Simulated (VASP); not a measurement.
# Band-edge properties of CsH (Pm-3m), part 4 of 6

The runs below take CsH at its given cell and follow the band edges through several levels. The start is a computed cell from the Materials Project.

VASP 6.6.1, plane waves and PAW; the level of theory is named at each step.

So far, least gap on mesh and path (eV): step 3 (bands on a dense mesh, LDA) 2.27; step 5 (bands with spin-orbit coupling, LDA, spin-orbit coupling) 2.27.

## 8. Bands on the mesh of the strain series

Level of this step: LDA; plane waves and PAW (Cs_sv, H) (VASP).

The unstrained gap is taken on the mesh of the strained cells, so that mesh errors cancel.

INCAR

```
SYSTEM = CsH
PREC = Accurate
ENCUT = 400
EDIFF = 1E-06
NELM = 100
ISMEAR = 0
SIGMA = 0.02
LREAL = .FALSE.
ALGO = Normal
GGA = CA
NBANDS = 17
LORBIT = 11
LWAVE = .FALSE.
LCHARG = .FALSE.
KPAR = 4
ISIF = 2
```

POSCAR

```
CsH
1.0
    3.8184090000      0.0000000000      0.0000000000
    0.0000000000      3.8184090000      0.0000000000
    0.0000000000      0.0000000000      3.8184090000
Cs H
1 1
Direct
    0.0000000000      0.0000000000      0.0000000000
    0.5000000000      0.5000000000      0.5000000000
```

KPOINTS

```
Automatic mesh
0
Gamma
8 8 8
0 0 0
```

KPOINTS_OPT

```
Line mode
16
Line-mode
Reciprocal
  0.00000000   0.00000000   0.00000000 GAMMA
  0.00000000   0.50000000   0.00000000 X

  0.00000000   0.50000000   0.00000000 X
  0.50000000   0.50000000   0.00000000 M

  0.50000000   0.50000000   0.00000000 M
  0.00000000   0.00000000   0.00000000 GAMMA

  0.00000000   0.00000000   0.00000000 GAMMA
  0.50000000   0.50000000   0.50000000 R

  0.50000000   0.50000000   0.50000000 R
  0.00000000   0.50000000   0.00000000 X

  0.50000000   0.50000000   0.00000000 M
  0.50000000   0.50000000   0.50000000 R
```

PAW data sets: Cs_sv and H (LDA family, release 64).

On the command line:

```sh
$ mpirun -np 4 vasp_std
```

What it wrote:

```text
[... set-up lines as in an earlier step ...]
 entering main loop
       N       E                     dE             d eps       ncg     rms          rms(c)
DAV:   1     0.334095641608E+02    0.33410E+02   -0.36449E+03  1190   0.416E+02
DAV:   2    -0.356395401377E+01   -0.36974E+02   -0.34943E+02  1652   0.848E+01
DAV:   3    -0.558803089443E+01   -0.20241E+01   -0.20204E+01  1404   0.199E+01
DAV:   4    -0.559736632498E+01   -0.93354E-02   -0.93350E-02  1496   0.152E+00
DAV:   5    -0.559739458356E+01   -0.28259E-04   -0.28258E-04  1396   0.894E-02    0.323E+00
DAV:   6    -0.502740112398E+01    0.56999E+00   -0.46915E-01  1314   0.187E+00    0.129E+00
DAV:   7    -0.490090770361E+01    0.12649E+00   -0.34589E-01  1346   0.157E+00    0.478E-01
DAV:   8    -0.490579780143E+01   -0.48901E-02   -0.34780E-02  1313   0.550E-01    0.175E-01
DAV:   9    -0.490358372403E+01    0.22141E-02   -0.39963E-03  1315   0.176E-01    0.258E-02
DAV:  10    -0.490361197651E+01   -0.28252E-04   -0.38729E-04  1425   0.607E-02    0.208E-02
DAV:  11    -0.490361353881E+01   -0.15623E-05   -0.10493E-05  1337   0.779E-03    0.545E-03
DAV:  12    -0.490361213779E+01    0.14010E-05   -0.27985E-06  1328   0.433E-03    0.275E-03
DAV:  13    -0.490361218684E+01   -0.49043E-07   -0.22334E-07   691   0.174E-03
   1 F= -.49036122E+01 E0= -.49036122E+01  d E =-.462756E-18
 Start KPOINTS_OPT (optional k-point list driver)
k-point batch [1-35\96]
       N       E                     dE             ncg
DAV:   1    -0.167944338130E+04   -0.83736E+04     1190
DAV:   2    -0.303662405667E+04   -0.13572E+04     1596
DAV:   3    -0.311424460304E+04   -0.77621E+02     1354
DAV:   4    -0.311461843335E+04   -0.37383E+00     1456
DAV:   5    -0.311461964204E+04   -0.12087E-02     1388
DAV:   6    -0.311461964884E+04   -0.68074E-05     1491
DAV:   7    -0.311461964890E+04   -0.56286E-07     1086
[...]
k-point batch [71-96\96]
       N       E                     dE             ncg
DAV:   1     0.167504980770E+04   -0.96021E+04      884
DAV:   2     0.743761165163E+03   -0.93129E+03     1235
DAV:   3     0.694535914389E+03   -0.49225E+02     1017
DAV:   4     0.694313031276E+03   -0.22288E+00     1085
DAV:   5     0.694312293391E+03   -0.73788E-03     1026
DAV:   6     0.694312289429E+03   -0.39616E-05     1079
DAV:   7     0.694312289400E+03   -0.29416E-07      800
```

Run time: 13 s. Hardware: 4 MPI ranks of AMD EPYC 7R43, shared host; peak memory 0.51 GiB.

OUTCAR, selected parts (step 8):

```text
   k-points           NKPTS =     35   k-points in BZ     NKDIM =     35   number of bands    NBANDS=     17

   NELECT =      10.0000    total number of electrons

 E-fermi :   0.7841

 k-point     1 :       0.0000    0.0000    0.0000
  band No.  band energies     occupation
      1     -21.2043      2.00000
      2      -7.2640      2.00000
      3      -7.2640      2.00000
      4      -7.2640      2.00000
      5      -1.4669      2.00000
      6       3.7239      0.00000
      7       3.7239      0.00000
      8       7.6327      0.00000
      9       9.9470      0.00000
     10       9.9470      0.00000
    ...

  Total       -0.6886499     -0.6886499     -0.6886499      0.0000000      0.0000000     -0.0000000
  in kB      -19.8180875    -19.8180875    -19.8180875      0.0000000      0.0000000     -0.0000000
  external PRESSURE =     -19.8180875 kB  Pullay stress =       0.0000000 kB

  FREE ENERGIE OF THE ION-ELECTRON SYSTEM (eV)
  ---------------------------------------------------
  free  energy   TOTEN  =        -4.9036121868 eV

  energy  without entropy=       -4.9036121868  energy(sigma->0) =       -4.90361219

[... 9 parts as in an earlier step ...]

[... 8 further parts left out ...]
```

This step gave:

| Quantity | Value |
| --- | --- |
| SCF cycles | 13 |
| bands | 17 |
| irreducible k-points | 35 |
| free energy (TOTEN) | -4.904 eV |
| Fermi energy | 0.7841 eV |
| pressure | -1.982 GPa |
| least gap on mesh and path | 2.268 eV |
| least direct gap on mesh and path | 2.439 eV |

The electronic bands at the labelled points (eV, zero at the valence-band top; v1 is the highest filled band, c1 the lowest empty one):

| point | v4 | v3 | v2 | v1 | c1 | c2 | c3 | c4 |
| --- | --- | --- | --- | --- | --- | --- | --- | --- |
| Γ | -7.94 | -7.94 | -7.94 | -2.14 | 3.05 | 3.05 | 6.96 | 9.28 |
| 0.47 of the way | -8.72 | -7.87 | -7.87 | -1.39 | 3.36 | 3.54 | 6.56 | 7.08 |
| X | -9.50 | -7.78 | -7.78 | -0.28 | 2.27 | 3.85 | 5.86 | 5.86 |
| 0.47 of the way | -9.36 | -8.47 | -7.71 | -0.74 | 3.18 | 5.11 | 5.36 | 6.21 |
| M | -9.18 | -9.18 | -7.63 | -1.35 | 4.09 | 6.19 | 6.52 | 6.52 |
| 0.53 of the way | -8.67 | -8.55 | -7.80 | -1.01 | 3.36 | 4.82 | 5.55 | 7.10 |
| Γ | -7.94 | -7.94 | -7.94 | -2.14 | 3.05 | 3.05 | 6.96 | 9.28 |
| 0.47 of the way | -8.60 | -8.46 | -8.46 | -0.83 | 4.56 | 4.56 | 5.57 | 6.10 |
| R | -8.94 | -8.94 | -8.94 | 0.00 | 2.44 | 2.44 | 2.44 | 11.25 |
| 0.47 of the way | -9.18 | -8.53 | -8.47 | -0.75 | 3.44 | 4.05 | 5.77 | 6.48 |
| X | -9.50 | -7.78 | -7.78 | -0.28 | 2.27 | 3.85 | 5.86 | 5.86 |
| jump to M | -9.18 | -9.18 | -7.63 | -1.35 | 4.09 | 6.19 | 6.52 | 6.52 |
| 0.47 of the way | -9.08 | -9.08 | -8.27 | -0.91 | 3.77 | 3.77 | 4.39 | 6.16 |
| R | -8.94 | -8.94 | -8.94 | 0.00 | 2.44 | 2.44 | 2.44 | 11.25 |

Of the projections kept (Cs, H), the largest for each band there; the rest of the weight can lie on other orbitals:

| point | v4 | v3 | v2 | v1 | c1 | c2 | c3 | c4 |
| --- | --- | --- | --- | --- | --- | --- | --- | --- |
| Γ | Cs 1.00 | Cs 1.00 | Cs 1.00 | H 0.75 | Cs 1.00 | Cs 1.00 | H 0.71 | Cs 1.00 |
| X | Cs 0.99 | Cs 1.00 | Cs 1.00 | H 0.73 | Cs 0.98 | Cs 1.00 | Cs 0.99 | Cs 0.99 |
| M | Cs 1.00 | Cs 1.00 | Cs 1.00 | H 0.79 | Cs 1.00 | Cs 0.53 | Cs 0.95 | Cs 0.95 |
| Γ | Cs 1.00 | Cs 1.00 | Cs 1.00 | H 0.75 | Cs 1.00 | Cs 1.00 | H 0.71 | Cs 1.00 |
| R | Cs 1.00 | Cs 1.00 | Cs 1.00 | H 1.00 | Cs 0.98 | Cs 0.98 | Cs 0.98 | Cs 1.00 |
| X | Cs 0.99 | Cs 1.00 | Cs 1.00 | H 0.73 | Cs 0.98 | Cs 1.00 | Cs 0.99 | Cs 0.99 |

The electronic bands as a text plot (rows in eV, shown from -8.0 to 6.8 only):

```
    6.5 | ++++      ++++++++    +     ++ +          + ++     +
    5.9 |     ++++++ ++++++++ ++    ++  ++          +   +++ +
    5.3 |         ++++      ++        ++  +        + + ++  +
    4.6 |          +         +         ++  +      +   +    ++
    4.0 |      ++++   ++++    +      ++  +  +      +++ ++++ ++
    3.4 | +++++     ++    +++++++  ++     ++     +++  +      ++
    2.8 |+    +   ++             ++         +++++++    ++     +++
    2.2 |      +++                            ++         +      +
    1.6 |
    0.9 |
    0.3 |
   -0.3 |      ****                        *******    ****    ***
   -0.9 |    **    ***    ****        *****       ****     ***
   -1.5 |  **         ****    ***   **                    *
   -2.1 |**                      ***
   -2.8 |
   -3.4 |
   -4.0 |
   -4.6 |
   -5.2 |
   -5.8 |
   -6.5 |
   -7.1 |
   -7.7 |***************************                   *****
         Γ      X      M          Γ            R        X|M     R
```

On this path the gap is indirect, 2.27 eV, with the valence top at R and the conduction bottom at X. The least direct gap is 2.44 eV.

## 9. Strained cell, atoms relaxed, strain hydrostatic -0.5 %

Strain can move atoms inside the cell where symmetry leaves them free, so a relaxation comes before the gap is read.

Edit INCAR of step 8 so:

```diff
@@ -10,3 +10,3 @@
 GGA = CA
-NBANDS = 17
+NBANDS = 11
 LORBIT = 11
@@ -15,2 +15,5 @@
 KPAR = 4
+IBRION = 2
+NSW = 30
 ISIF = 2
+EDIFFG = -0.003
```

POSCAR

```
CsH
1.0
    3.7993169550      0.0000000000      0.0000000000
    0.0000000000      3.7993169550      0.0000000000
    0.0000000000      0.0000000000      3.7993169550
Cs H
1 1
Direct
    0.0000000000      0.0000000000      0.0000000000
    0.5000000000      0.5000000000      0.5000000000
```

KPOINTS is that of step 8.

On the command line:

```sh
$ mpirun -np 4 vasp_std
```

What it wrote:

```text
[... set-up lines as in an earlier step ...]
 entering main loop
       N       E                     dE             d eps       ncg     rms          rms(c)
DAV:   1     0.370551312820E+02    0.37055E+02   -0.37246E+03   770   0.632E+02
DAV:   2    -0.304716199793E+01   -0.40102E+02   -0.37632E+02   985   0.112E+02
DAV:   3    -0.559050418080E+01   -0.25433E+01   -0.25397E+01   931   0.301E+01
DAV:   4    -0.560774461183E+01   -0.17240E-01   -0.17239E-01   863   0.283E+00
DAV:   5    -0.560780378594E+01   -0.59174E-04   -0.59174E-04   938   0.176E-01    0.324E+00
DAV:   6    -0.503568817295E+01    0.57212E+00   -0.59815E-01   850   0.292E+00    0.130E+00
DAV:   7    -0.491014402338E+01    0.12554E+00   -0.49942E-01   854   0.254E+00    0.500E-01
DAV:   8    -0.491637187243E+01   -0.62278E-02   -0.45784E-02   830   0.890E-01    0.229E-01
DAV:   9    -0.491276506209E+01    0.36068E-02   -0.74879E-03   839   0.329E-01    0.338E-02
DAV:  10    -0.491281182433E+01   -0.46762E-04   -0.81219E-04   857   0.115E-01    0.190E-02
DAV:  11    -0.491281160525E+01    0.21907E-06   -0.23012E-05   818   0.177E-02    0.667E-03
DAV:  12    -0.491281052698E+01    0.10783E-05   -0.44287E-06   884   0.836E-03    0.282E-03
DAV:  13    -0.491281054712E+01   -0.20137E-07   -0.26915E-07   423   0.259E-03
   1 F= -.49128105E+01 E0= -.49128105E+01  d E =-.491281E+01
 curvature:   0.00 expect dE= 0.000E+00 dE for cont linesearch  0.000E+00
 trial: gam= 0.00000 g(F)=  0.000E+00 g(S)=  0.000E+00 ort = 0.000E+00 (trialstep = 0.100E+01)
 search vector abs. value=  0.100E-09
 reached required accuracy - stopping structural energy minimisation
```

The job ended after 4.4 s (4 MPI ranks; peak memory 0.42 GiB; 15 s of CPU time).

From OUTCAR (step 9):

```text
   ENCUT  =  400.0 eV  29.40 Ry    5.42 a.u.   6.20  6.20  6.20*2*pi/ulx,y,z

   NELECT =      10.0000    total number of electrons

 E-fermi :   0.8792

 k-point     1 :       0.0000    0.0000    0.0000
  band No.  band energies     occupation
      1     -21.1380      2.00000
      2      -7.1688      2.00000
      3      -7.1688      2.00000
      4      -7.1688      2.00000
      5      -1.4194      2.00000
      6       3.7823      0.00000
      7       3.7823      0.00000
      8       7.8108      0.00000
      9      10.0995      0.00000
     10      10.0995      0.00000
    ...

  Total       -0.6283350     -0.6283350     -0.6283350      0.0000000      0.0000000     -0.0000000
  in kB      -18.3563061    -18.3563061    -18.3563061      0.0000000      0.0000000     -0.0000000
  external PRESSURE =     -18.3563061 kB  Pullay stress =       0.0000000 kB

 POSITION                                       TOTAL-FORCE (eV/Angst)
 -----------------------------------------------------------------------------------
      0.00000      0.00000      0.00000         0.000000      0.000000      0.000000
      1.89966      1.89966      1.89966         0.000000      0.000000      0.000000
 -----------------------------------------------------------------------------------
    total drift:                                0.000000      0.000000      0.000000

  FREE ENERGIE OF THE ION-ELECTRON SYSTEM (eV)
  ---------------------------------------------------
  free  energy   TOTEN  =        -4.9128105471 eV

  energy  without entropy=       -4.9128105471  energy(sigma->0) =       -4.91281055

[... 6 parts as in an earlier step ...]

[... 11 further parts left out ...]
```

CONTCAR:

```
CsH
   1.00000000000000
     3.7993169550000001    0.0000000000000000    0.0000000000000000
     0.0000000000000000    3.7993169550000001    0.0000000000000000
     0.0000000000000000    0.0000000000000000    3.7993169550000001
  Cs              H
     1     1
Direct
     0.0000000000000000    0.0000000000000000    0.0000000000000000
     0.5000000000000000    0.5000000000000000    0.5000000000000000
```

The forces vanish from the start, and no atom moves.

Numbers from this step:

```
bands                          : 11
free energy (TOTEN)            : -4.913 eV
Fermi energy                   : 0.8792 eV
pressure                       : -1.836 GPa
gap on the k-mesh              : 2.299 eV
least direct gap on the k-mesh : 2.428 eV
```

## 10. Bands of the strained cell, strain hydrostatic -0.5 %

The gap is read at the strained, relaxed geometry.

Edit INCAR of step 9 so:

```diff
@@ -10,3 +10,3 @@
 GGA = CA
-NBANDS = 11
+NBANDS = 17
 LORBIT = 11
@@ -15,5 +15,2 @@
 KPAR = 4
-IBRION = 2
-NSW = 30
 ISIF = 2
-EDIFFG = -0.003
```

POSCAR is that of step 9.

KPOINTS is that of step 9.

KPOINTS_OPT is that of step 8.

On the command line:

```sh
$ mpirun -np 4 vasp_std
```

What it wrote:

```text
[... set-up lines as in an earlier step ...]
 entering main loop
       N       E                     dE             d eps       ncg     rms          rms(c)
DAV:   1     0.319188503398E+02    0.31919E+02   -0.35316E+03  1190   0.410E+02
DAV:   2    -0.362527538553E+01   -0.35544E+02   -0.33792E+02  1652   0.859E+01
DAV:   3    -0.559859366135E+01   -0.19733E+01   -0.19686E+01  1397   0.194E+01
DAV:   4    -0.560777635780E+01   -0.91827E-02   -0.91822E-02  1533   0.148E+00
DAV:   5    -0.560780388435E+01   -0.27527E-04   -0.27526E-04  1389   0.865E-02    0.324E+00
DAV:   6    -0.503723723438E+01    0.57057E+00   -0.46408E-01  1313   0.189E+00    0.129E+00
DAV:   7    -0.491009457835E+01    0.12714E+00   -0.34443E-01  1360   0.158E+00    0.473E-01
DAV:   8    -0.491481893889E+01   -0.47244E-02   -0.34553E-02  1326   0.554E-01    0.167E-01
DAV:   9    -0.491278424943E+01    0.20347E-02   -0.36899E-03  1337   0.172E-01    0.254E-02
DAV:  10    -0.491281079033E+01   -0.26541E-04   -0.37360E-04  1374   0.601E-02    0.213E-02
DAV:  11    -0.491281177945E+01   -0.98912E-06   -0.12104E-05  1340   0.823E-03    0.540E-03
DAV:  12    -0.491281048696E+01    0.12925E-05   -0.26392E-06  1312   0.423E-03    0.290E-03
DAV:  13    -0.491281053796E+01   -0.50997E-07   -0.21153E-07   682   0.178E-03
   1 F= -.49128105E+01 E0= -.49128105E+01  d E =-.729825E-52
 Start KPOINTS_OPT (optional k-point list driver)
k-point batch [1-35\96]
       N       E                     dE             ncg
DAV:   1    -0.160344797326E+04   -0.85891E+04     1190
DAV:   2    -0.300832114108E+04   -0.14049E+04     1612
DAV:   3    -0.308820457385E+04   -0.79883E+02     1339
DAV:   4    -0.308859272427E+04   -0.38815E+00     1443
DAV:   5    -0.308859396240E+04   -0.12381E-02     1341
DAV:   6    -0.308859396927E+04   -0.68756E-05     1495
DAV:   7    -0.308859396933E+04   -0.57243E-07     1078
[...]
k-point batch [71-96\96]
       N       E                     dE             ncg
DAV:   1     0.182320882366E+04   -0.96010E+04      884
DAV:   2     0.933545711775E+03   -0.88966E+03     1278
DAV:   3     0.888418770228E+03   -0.45127E+02     1005
DAV:   4     0.888220557527E+03   -0.19821E+00     1094
DAV:   5     0.888219906668E+03   -0.65086E-03      994
DAV:   6     0.888219903211E+03   -0.34563E-05     1057
DAV:   7     0.888219903180E+03   -0.31688E-07      761
```

Run time: 12 s. Hardware: 4 MPI ranks; peak memory 0.5 GiB; 47 s of CPU time.

Parts of OUTCAR (step 10):

```text
   NELECT =      10.0000    total number of electrons

 E-fermi :   0.9400

 k-point     1 :       0.0000    0.0000    0.0000
  band No.  band energies     occupation
      1     -21.1379      2.00000
      2      -7.1687      2.00000
      3      -7.1687      2.00000
      4      -7.1687      2.00000
      5      -1.4194      2.00000
      6       3.7824      0.00000
      7       3.7824      0.00000
      8       7.8107      0.00000
      9      10.0995      0.00000
     10      10.0995      0.00000
    ...

  Total       -0.6290055     -0.6290055     -0.6290055     -0.0000000      0.0000000      0.0000000
  in kB      -18.3758928    -18.3758928    -18.3758928     -0.0000000      0.0000000      0.0000000
  external PRESSURE =     -18.3758928 kB  Pullay stress =       0.0000000 kB

 POSITION                                       TOTAL-FORCE (eV/Angst)
 -----------------------------------------------------------------------------------
      0.00000      0.00000      0.00000         0.000000      0.000000      0.000000
      1.89966      1.89966      1.89966         0.000000      0.000000      0.000000
 -----------------------------------------------------------------------------------
    total drift:                                0.000000      0.000000     -0.000000

  FREE ENERGIE OF THE ION-ELECTRON SYSTEM (eV)
  ---------------------------------------------------
  free  energy   TOTEN  =        -4.9128105380 eV

  energy  without entropy=       -4.9128105380  energy(sigma->0) =       -4.91281054

[... 9 parts as in an earlier step ...]

[... 8 further parts left out ...]
```

This step gave:

```yaml
bands: 17
fermi_energy: 0.94 eV
pressure: -1.838 GPa
least_gap_on_mesh_and_path: 2.299 eV
least_direct_gap_on_mesh_and_path: 2.428 eV
```

Electronic bands along the path, in eV, zero at the valence-band top; v1 is the highest filled band, c1 the lowest empty one:

| point | v4 | v3 | v2 | v1 | c1 | c2 | c3 | c4 |
| --- | --- | --- | --- | --- | --- | --- | --- | --- |
| Γ | -7.90 | -7.90 | -7.90 | -2.15 | 3.05 | 3.05 | 7.08 | 9.37 |
| 0.47 of the way | -8.72 | -7.83 | -7.83 | -1.39 | 3.36 | 3.57 | 6.65 | 7.14 |
| X | -9.52 | -7.73 | -7.73 | -0.26 | 2.30 | 3.86 | 5.90 | 5.90 |
| 0.53 of the way | -9.34 | -8.60 | -7.65 | -0.86 | 3.38 | 5.40 | 5.53 | 6.35 |
| M | -9.19 | -9.19 | -7.58 | -1.38 | 4.13 | 6.25 | 6.60 | 6.60 |
| 0.53 of the way | -8.66 | -8.54 | -7.76 | -1.01 | 3.38 | 4.87 | 5.60 | 7.16 |
| Γ | -7.90 | -7.90 | -7.90 | -2.15 | 3.05 | 3.05 | 7.08 | 9.37 |
| 0.47 of the way | -8.59 | -8.45 | -8.45 | -0.83 | 4.60 | 4.60 | 5.65 | 6.15 |
| R | -8.94 | -8.94 | -8.94 | 0.00 | 2.43 | 2.43 | 2.43 | 11.42 |
| 0.47 of the way | -9.19 | -8.51 | -8.45 | -0.76 | 3.44 | 4.09 | 5.82 | 6.55 |
| X | -9.52 | -7.73 | -7.73 | -0.26 | 2.30 | 3.86 | 5.90 | 5.90 |
| jump to M | -9.19 | -9.19 | -7.58 | -1.38 | 4.13 | 6.25 | 6.60 | 6.60 |
| 0.47 of the way | -9.08 | -9.08 | -8.24 | -0.93 | 3.79 | 3.79 | 4.42 | 6.23 |
| R | -8.94 | -8.94 | -8.94 | 0.00 | 2.43 | 2.43 | 2.43 | 11.42 |

Of the projections kept (Cs, H), the largest for each band there; the rest of the weight can lie on other orbitals:

| point | v4 | v3 | v2 | v1 | c1 | c2 | c3 | c4 |
| --- | --- | --- | --- | --- | --- | --- | --- | --- |
| Γ | Cs 1.00 | Cs 1.00 | Cs 1.00 | H 0.75 | Cs 1.00 | Cs 1.00 | H 0.70 | Cs 1.00 |
| X | Cs 0.99 | Cs 1.00 | Cs 1.00 | H 0.73 | Cs 0.98 | Cs 1.00 | Cs 0.99 | Cs 0.99 |
| M | Cs 1.00 | Cs 1.00 | Cs 1.00 | H 0.79 | Cs 1.00 | Cs 0.52 | Cs 0.95 | Cs 0.95 |
| Γ | Cs 1.00 | Cs 1.00 | Cs 1.00 | H 0.75 | Cs 1.00 | Cs 1.00 | H 0.70 | Cs 1.00 |
| R | Cs 1.00 | Cs 1.00 | Cs 1.00 | H 1.00 | Cs 0.98 | Cs 0.98 | Cs 0.98 | Cs 1.00 |
| X | Cs 0.99 | Cs 1.00 | Cs 1.00 | H 0.73 | Cs 0.98 | Cs 1.00 | Cs 0.99 | Cs 0.99 |

The electronic bands as a text plot (rows in eV, shown from -8.0 to 6.9 only):

```
    6.5 | ++++      ++++++++    +     ++ +          + ++     +
    5.9 |     ++++++ ++++++++ ++    ++  ++          +   +++ +
    5.3 |         ++++      ++        ++  +        + + ++  +
    4.7 |          +         +         ++  +      +   +    ++
    4.1 |      ++++   ++++    +      ++  +         +++ ++++ ++
    3.4 | +++++     ++    +++++++   +     + +    ++++ +      ++
    2.8 |++   +   ++             +++       ++++++++    ++     ++
    2.2 |      +++                            +++        +      +
    1.6 |
    1.0 |
    0.4 |
   -0.3 |      ****                         ******    ****    ***
   -0.9 |    **    ***    ****        ******      ****      **
   -1.5 |  **         ****    **    **                    **
   -2.1 |**                     ****
   -2.7 |
   -3.4 |
   -4.0 |
   -4.6 |
   -5.2 |
   -5.8 |
   -6.5 |
   -7.1 |
   -7.7 |***************************                  ******
         Γ      X      M          Γ            R        X|M     R
```

On this path the gap is indirect, 2.30 eV, with the valence top at R and the conduction bottom at X. The least direct gap is 2.43 eV.

[end of part 4 of 6]

[Lines on the potential files, build, host, timing and source positions are cut from VASP's logs without a mark.]

[Logs are printed without paths, hosts, clocks, repeated set-up lines and the standing remarks that a program may print on its own settings, such as how far it seeks lower states.]

[Hosts, paths, dates, database ids (printed as entryN), source tags and the programs' standing remarks are cut or masked in the printed files.]

[In band tables of VASP the shares of atoms and orbitals are scaled to a sum of 1 inside the atoms' spheres.]

[Gaps and slopes under strain along one axis are those of the sampled path and mesh points; where strain splits equal valleys, another of them can be the edge.]
